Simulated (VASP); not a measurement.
# LuCd (Pm-3m) in VASP: further runs

The runs below take LuCd through single point, with r2SCAN.

All numbers are computed with VASP 6.6.1; they aren't measurements. Logs are shortened: lines on timing, memory, paths and dates and some standing lists are left out, and cuts for length are marked.

**1. The crystal as given**

It takes space group Pm-3m (No. 221, cubic). The conventional cell has a = 3.641 Å, b = 3.641 Å, c = 3.641 Å, α = 90.00°, β = 90.00°, γ = 90.00°. Lu (site symmetry m-3m) is surrounded by 8 Cd at 3.15 Å. Around Cd (site symmetry m-3m) lie 8 Lu at 3.15 Å.

The cell comes from a database or a generator and needn't be the stable form of this composition.

**2. Single point, r2SCAN**

Contents of POSCAR:

```
LuCd
1.0
    3.6409900000      0.0000000000      0.0000000000
    0.0000000000      3.6409900000      0.0000000000
    0.0000000000      0.0000000000      3.6409900000
Lu Cd
1 1
Direct
    0.5000000000      0.5000000000      0.5000000000
    0.0000000000      0.0000000000      0.0000000000
```

Contents of INCAR.step1:

```
ALGO     = Normal         # electronic algorithm
EDIFF    = 1E-4           # SCF threshold, eV
ENCUT    = 520            # plane-wave cutoff, eV
GGA      = PE             # functional
ISMEAR   = -1             # smearing method
LASPH    = True           # aspherical terms in the spheres
LCHARG   = False          # write CHGCAR
LREAL    = False          # projectors in reciprocal space
LWAVE    = True           # write WAVECAR
NBANDS   = 26             # bands
NELM     = 60             # most SCF steps
PREC     = Accurate       # precision mode
SIGMA    = 0.15           # smearing width, eV
```

Contents of INCAR.step2:

```
ALGO     = Normal         # electronic algorithm
EDIFF    = 1E-7           # SCF threshold, eV
ENCUT    = 520            # plane-wave cutoff, eV
ISIF     = 2              # what is computed and relaxed
ISMEAR   = -1             # smearing method
ISTART   = 1            
LASPH    = True           # aspherical terms in the spheres
LCHARG   = False          # write CHGCAR
LMIXTAU  = True         
LREAL    = False          # projectors in reciprocal space
LWAVE    = False          # write WAVECAR
METAGGA  = R2SCAN         # meta-GGA
NBANDS   = 26             # bands
NELM     = 60             # most SCF steps
PREC     = Accurate       # precision mode
SIGMA    = 0.15           # smearing width, eV
```

Contents of KPOINTS:

```
k-points
0
Gamma
  6 6 6
```

Potentials or basis: VASP PAW PBE potentials, release 64 (Lu, Cd).

The run is started by

```
cat potpaw_PBE.64/Lu/POTCAR potpaw_PBE.64/Cd/POTCAR > POTCAR
cp INCAR.step1 INCAR
mpirun -np 1 vasp_std > vasp.out
cp INCAR.step2 INCAR
mpirun -np 1 vasp_std > vasp.out
```

OUTCAR:

```text
EDIFF = 1E-7
   ENCUT = 520
   ISIF = 2
   ISMEAR = -1
   ISTART = 1
   LASPH = True
   LREAL = False
   METAGGA = R2SCAN
   NELM = 60
   PREC = Accurate

 ion  position               nearest neighbor table
   1  0.500  0.500  0.500-   2 3.15   2 3.15   2 3.15   2 3.15   2 3.15   2 3.15   2 3.15   2 3.15

   2  0.000  0.000  0.000-   1 3.15   1 3.15   1 3.15   1 3.15   1 3.15   1 3.15   1 3.15   1 3.15

  LATTYP: Found a simple cubic cell.
 ALAT       =     3.6409900000

  Lattice vectors:

 A1 = (   3.6409900000,   0.0000000000,   0.0000000000)
 A2 = (   0.0000000000,   3.6409900000,   0.0000000000)
 A3 = (   0.0000000000,   0.0000000000,   3.6409900000)

Analysis of symmetry for initial positions (statically):
=====================================================================
 Subroutine PRICEL returns:
 Original cell was already a primitive cell.

 Routine SETGRP: Setting up the symmetry group for a
 simple cubic supercell.

 Subroutine GETGRP returns: Found 48 space group operations
 (whereof 48 operations were pure point group operations)
 out of a pool of 48 trial point group operations.

The static configuration has the point symmetry O_h .

Analysis of symmetry for dynamics (positions and initial velocities):
=====================================================================
 Subroutine PRICEL returns:
 Original cell was already a primitive cell.

 Routine SETGRP: Setting up the symmetry group for a
 simple cubic supercell.

 Subroutine GETGRP returns: Found 48 space group operations
 (whereof 48 operations were pure point group operations)
 out of a pool of 48 trial point group operations.

The dynamic configuration has the point symmetry O_h .

 Subroutine INISYM returns: Found 48 space group operations
 (whereof 48 operations are pure point group operations),
 and found     1 'primitive' translations

----------------------------------------------------------------------------------------

                                     Primitive cell

  volume of cell :      48.2679

  direct lattice vectors                    reciprocal lattice vectors
     3.640990000  0.000000000  0.000000000     0.274650576  0.000000000  0.000000000
     0.000000000  3.640990000  0.000000000     0.000000000  0.274650576  0.000000000
     0.000000000  0.000000000  3.640990000     0.000000000  0.000000000  0.274650576

  length of vectors
     3.640990000  3.640990000  3.640990000     0.274650576  0.274650576  0.274650576

  position of ions in fractional coordinates (direct lattice)
     0.500000000  0.500000000  0.500000000
     0.000000000  0.000000000  0.000000000

  ion indices of the primitive-cell ions
   primitive index   ion index
                 1           1
                 2           2

----------------------------------------------------------------------------------------

 KPOINTS: k-points

Automatic generation of k-mesh.
 Grid dimensions read from file:
 generate k-points for:    6    6    6

 Generating k-lattice:

  Cartesian coordinates                     Fractional coordinates (reciprocal lattice)
     0.045775096  0.000000000  0.000000000     0.166666667  0.000000000  0.000000000
     0.000000000  0.045775096  0.000000000     0.000000000  0.166666667  0.000000000
     0.000000000  0.000000000  0.045775096     0.000000000  0.000000000  0.166666667

  Length of vectors
     0.045775096  0.045775096  0.045775096

  Shift w.r.t. Gamma in fractional coordinates (k-lattice)
     0.000000000  0.000000000  0.000000000

 Subroutine IBZKPT returns following result:
 ===========================================

 Found     20 irreducible k-points:

 Following reciprocal coordinates:
            Coordinates               Weight
  0.000000  0.000000  0.000000      1.000000
  0.166667  0.000000  0.000000      6.000000
  0.333333  0.000000  0.000000      6.000000
  0.500000  0.000000  0.000000      3.000000
  0.166667  0.166667  0.000000     12.000000
  0.333333  0.166667  0.000000     24.000000
[... 12 lines left out ...]
  0.500000  0.500000  0.333333      6.000000
  0.500000  0.500000  0.500000      1.000000
   k-points           NKPTS =     20   k-points in BZ     NKDIM =     20   number of bands    NBANDS=     26
   number of dos      NEDOS =    301   number of ions     NIONS =      2
   total plane-waves  NPLWV =  21952
   dimension x,y,z NGX =    28 NGY =   28 NGZ =   28
   dimension x,y,z NGXF=    56 NGYF=   56 NGZF=   56
   ions per type =               1   1
   NGX,Y,Z   is equivalent  to a cutoff of  12.78, 12.78, 12.78 a.u.
   NGXF,Y,Z  is equivalent  to a cutoff of  25.57, 25.57, 25.57 a.u.
 SYSTEM =  unknown system
   PREC   = accura    normal or accurate (medium, high low for compatibility)
   ISTART =      1    job   : 0-new  1-cont  2-samecut
   ICHARG =      0    charge: 1-file 2-atom 10-const
   ISPIN  =      1    spin polarized calculation?
   LNONCOLLINEAR =      F non collinear calculations
   LSORBIT =      F    spin-orbit coupling
   LASPH  =      T    aspherical Exc in radial PAW
   ENCUT  =  520.0 eV  38.22 Ry    6.18 a.u.   6.77  6.77  6.77*2*pi/ulx,y,z
   NELM   =     60;   NELMIN=  2; NELMDL=  0     # of ELM steps
   EDIFF  = 0.1E-06   stopping-criterion for ELM
   LREAL  =      F    real-space projection
   EDIFFG = 0.1E-05   stopping-criterion for IOM
   NSW    =      0    number of steps for IOM
   IBRION =     -1    ionic relax: 0-MD 1-quasi-New 2-CG
   NFREE  =      0    steps in history (QN), initial steepest desc. (CG)
   ISIF   =      2    stress and relaxation
   ISYM   =      2    0-nonsym 1-usesym 2-fastsym
   POTIM  = 0.5000    time-step for ionic-motion
   TEBEG  =    0.0;   TEEND  =   0.0 temperature during run
   PSTRESS=    0.0 pullay stress
   NELECT =      37.0000    total number of electrons
   NUPDOWN=      -1.0000    fix difference up-down
   EMIN   =  10.00;   EMAX   =-10.00  energy-range for DOS
   EFERMI =   0.00;   METHOD = LEGACY
   ISMEAR =    -1;   SIGMA  =   0.15  broadening in eV -4-tet -1-fermi 0-gaus
   EFERMI_NEDOS =   21; number of points for ismear=-14 and -15
   IALGO  =     38    algorithm
   IMIX   =      4    mixing-type and parameters
     AMIX     =   0.40;   BMIX     =  1.00
     AMIX_MAG =   1.60;   BMIX_MAG =  1.00
  volume/ion in A,a.u.               =      24.13       162.86
  Fermi-wavevector in a.u.,A,eV,Ry     =   1.498267  2.831314 30.542418  2.244804
  Thomas-Fermi vector in A             =   2.610048
   LORBIT       =      0    0 simple, 1 ext, 2 COOP (PROOUT), +10 PAW based schemes
   METAGGA = R2SCAN    functional components
   LHFCALC =     F    Hartree Fock is set to
   AEXX    =    0.0000 exact exchange contribution
   IVDW    =     0    specifies the selected vdW correction
   LEPSILON=     F    determine dielectric tensor
   LRPA    =     F    only Hartree local field effects (RPA)
 non-spin polarized calculation
  energy-cutoff  :      520.00
  volume of cell :       48.27
 maximum number of plane-waves:      1328
 NGX is ok and might be reduce to    28
   NGX = 13   NGY = 13   NGZ = 13

 number of electron      36.9999999 magnetization

 Free energy of the ion-electron system (eV)
  ---------------------------------------------------
  ext. energy  EPLUGINS =         0.00000000
  ---------------------------------------------------
  free energy    TOTEN  =       -58.90546710 eV

  energy without entropy =      -58.81476231  energy(sigma->0) =      -58.86011470

 E-fermi :   2.8746     XC(G=0): -12.0426

 val. band max:        2.8546155810   @ k =   0.1667   0.1667   0.0000
 cond. band min:       2.9086023096   @ k =   0.1667   0.1667   0.0000
 fundamental gap:      0.0539867286
 Fermi energy:         2.8746450894

 k-point     1 :       0.0000    0.0000    0.0000
  band No.  band energies     occupation
      1     -55.6817      2.00000
      2     -25.6097      2.00000
      3     -25.6097      2.00000
      4     -25.6097      2.00000
      5      -6.4958      2.00000
      6      -6.4958      2.00000
[... 18 lines left out ...]
     25       7.6176      0.00000
     26      11.9857      0.00000

 k-point     2 :       0.1667    0.0000    0.0000
  band No.  band energies     occupation
      1     -55.6805      2.00000
      2     -25.6519      2.00000
      3     -25.6065      2.00000
      4     -25.6065      2.00000
      5      -6.4759      2.00000
      6      -6.4085      2.00000
[... 18 lines left out ...]
     25       9.5243      0.00000
     26      13.1973      0.00000

 k-point     3 :       0.3333    0.0000    0.0000
  band No.  band energies     occupation
      1     -55.6779      2.00000
      2     -25.7351      2.00000
      3     -25.6001      2.00000
      4     -25.6001      2.00000
      5      -6.4358      2.00000
      6      -6.2409      2.00000
[... 18 lines left out ...]
     25      11.7245      0.00000
     26      12.2336      0.00000

 k-point     4 :       0.5000    0.0000    0.0000
  band No.  band energies     occupation
      1     -55.6767      2.00000
      2     -25.7761      2.00000
      3     -25.5969      2.00000
      4     -25.5969      2.00000
      5      -6.4156      2.00000
      6      -6.2226      2.00000
[... 18 lines left out ...]
     25      12.8051      0.00000
     26      13.6883      0.00000
[... 380 lines left out ...]
      1     -55.6694      2.00000
      2     -25.7445      2.00000
      3     -25.7019      2.00000
      4     -25.7014      2.00000
      5      -6.4191      2.00000
      6      -6.3424      2.00000
[... 18 lines left out ...]
     25      11.2293      0.00000
     26      11.2634      0.00000

 k-point    19 :       0.5000    0.5000    0.3333
  band No.  band energies     occupation
      1     -55.6681      2.00000
      2     -25.7400      2.00000
      3     -25.7400      2.00000
      4     -25.6977      2.00000
      5      -6.4166      2.00000
      6      -6.3517      2.00000
[... 18 lines left out ...]
     25       9.2742      0.00000
     26      12.3651      0.00000

 k-point    20 :       0.5000    0.5000    0.5000
  band No.  band energies     occupation
      1     -55.6669      2.00000
      2     -25.7360      2.00000
      3     -25.7360      2.00000
      4     -25.7360      2.00000
      5      -6.3737      2.00000
      6      -6.3737      2.00000
[... 18 lines left out ...]
     25       8.8866      0.00000
     26       9.8187      0.00000

------------------------ aborting loop because EDIFF is reached ----------------------------------------

  FORCE on cell =-STRESS in cart. coord.  units (eV):
  Direction    XX          YY          ZZ          XY          YZ          ZX
  --------------------------------------------------------------------------------------
  -------------------------------------------------------------------------------------
  Total        0.1646904      0.1646904      0.1646904     -0.0000000      0.0000000      0.0000000
  in kB        5.4666407      5.4666407      5.4666407     -0.0000000      0.0000000      0.0000000
  external PRESSURE =       5.4666407 kB  Pullay stress =       0.0000000 kB

 VOLUME and BASIS-vectors are now :
 -----------------------------------------------------------------------------
  energy-cutoff  :      520.00
  volume of cell :       48.27
      direct lattice vectors                 reciprocal lattice vectors
     3.640990000  0.000000000  0.000000000     0.274650576  0.000000000  0.000000000
     0.000000000  3.640990000  0.000000000     0.000000000  0.274650576  0.000000000
     0.000000000  0.000000000  3.640990000     0.000000000  0.000000000  0.274650576

 POSITION                                       TOTAL-FORCE (eV/Angst)
 -----------------------------------------------------------------------------------
      1.82049      1.82049      1.82049         0.000000      0.000000      0.000000
      0.00000      0.00000      0.00000         0.000000      0.000000      0.000000
 -----------------------------------------------------------------------------------
    total drift:                                0.000000      0.000000      0.000000

  FREE ENERGIE OF THE ION-ELECTRON SYSTEM (eV)
  ---------------------------------------------------
  free  energy   TOTEN  =       -58.9054670999 eV

  energy  without entropy=      -58.8147623051  energy(sigma->0) =      -58.86011470
```

Run time: 43 s. Hardware: 1 thread of Intel Xeon 6975P-C (Granite Rapids), shared host; peak memory 0.19 GiB.

Results:

```yaml
Free_energy: -58.9055 eV
Pressure: 0.5 GPa
Band_gap_on_the_k_mesh: none (metal or under the smearing width)
```

Levels at points of the mesh, in eV from the Fermi level:
```
           k point  band 16  band 17  band 18  band 19  band 20  band 21
(0.00, 0.00, 0.00)    -5.73    -5.71     0.32     0.32     4.62     4.62
(0.50, 0.00, 0.00)    -5.70    -4.53    -4.45     0.51     1.59     1.59
(0.50, 0.50, 0.00)    -5.70    -3.79    -0.95    -0.95    -0.05     3.25
(0.50, 0.50, 0.50)    -5.71    -1.95    -1.95    -1.95     0.53     4.64
```

Caveat: the PAW data sets were made with another functional, which shifts forces and pressure a little.

**3. Single point, r2SCAN**

Edit POSCAR of step 2 so:

```diff
@@ -9,2 +9,2 @@
     0.5000000000      0.5000000000      0.5000000000
-    0.0000000000      0.0000000000      0.0000000000
+    0.0000000000      0.0050000000      0.0000000000
```

Contents of INCAR.step1:

```
PREC = Accurate
ENCUT = 520
ISMEAR = -1
SIGMA = 0.15
LREAL = F
LASPH = T
NELM = 60
NBANDS = 26
GGA = PE
ALGO = Normal
EDIFF = 1E-4
LWAVE = T
LCHARG = F
```

Contents of INCAR.step2:

```
PREC = Accurate
ENCUT = 520
EDIFF = 1E-6
ISMEAR = -1
SIGMA = 0.15
LREAL = F
LASPH = T
NELM = 60
ALGO = Normal
ISIF = 2
LWAVE = F
LCHARG = F
METAGGA = R2SCAN
LMIXTAU = T
NBANDS = 26
ISTART = 1
```

Contents of KPOINTS:

```
regular mesh
0
Gamma
  6 6 6
```

Potentials or basis: VASP PAW PBE potentials, release 64 (Lu, Cd).

The run is started by

```
cat potpaw_PBE.64/Lu/POTCAR potpaw_PBE.64/Cd/POTCAR > POTCAR
cp INCAR.step1 INCAR
mpirun -np 1 vasp_std > vasp.out
cp INCAR.step2 INCAR
mpirun -np 1 vasp_std > vasp.out
```

It took 60 s on 1 thread of Intel Xeon 6975P-C (Granite Rapids), shared host; peak memory 0.21 GiB.

The run converged. Its results:

| Quantity | Value |
| --- | --- |
| Free energy | -58.9049 eV |
| Pressure | 0.5 GPa |
| Largest force | 0.063 eV/Å |
| Band gap on the k mesh | none (metal or under the smearing width) |

Forces in eV/Å, atoms in the order of the input:
```
Lu   0.000  0.063  0.000
Cd   0.000 -0.063  0.000
```

Levels at points of the mesh, in eV from the Fermi level:
```csv
k point,band 16,band 17,band 18,band 19,band 20,band 21
"(0.00, 0.00, 0.00)",-5.73,-5.71,0.32,0.32,4.62,4.62
"(0.50, 0.00, 0.00)",-5.70,-4.53,-4.45,0.51,1.59,1.59
"(0.00, 0.50, 0.00)",-5.70,-4.54,-4.44,0.51,1.59,1.59
"(0.50, 0.50, 0.00)",-5.70,-3.79,-0.95,-0.95,-0.04,3.25
"(0.50, 0.00, 0.50)",-5.70,-3.79,-0.95,-0.95,-0.04,3.25
"(0.50, 0.50, 0.50)",-5.71,-1.95,-1.95,-1.95,0.53,4.63
```

Caveat: the PAW data sets were made with another functional, which shifts forces and pressure a little. The run has no spin-orbit coupling, so splittings on Lu are missing.
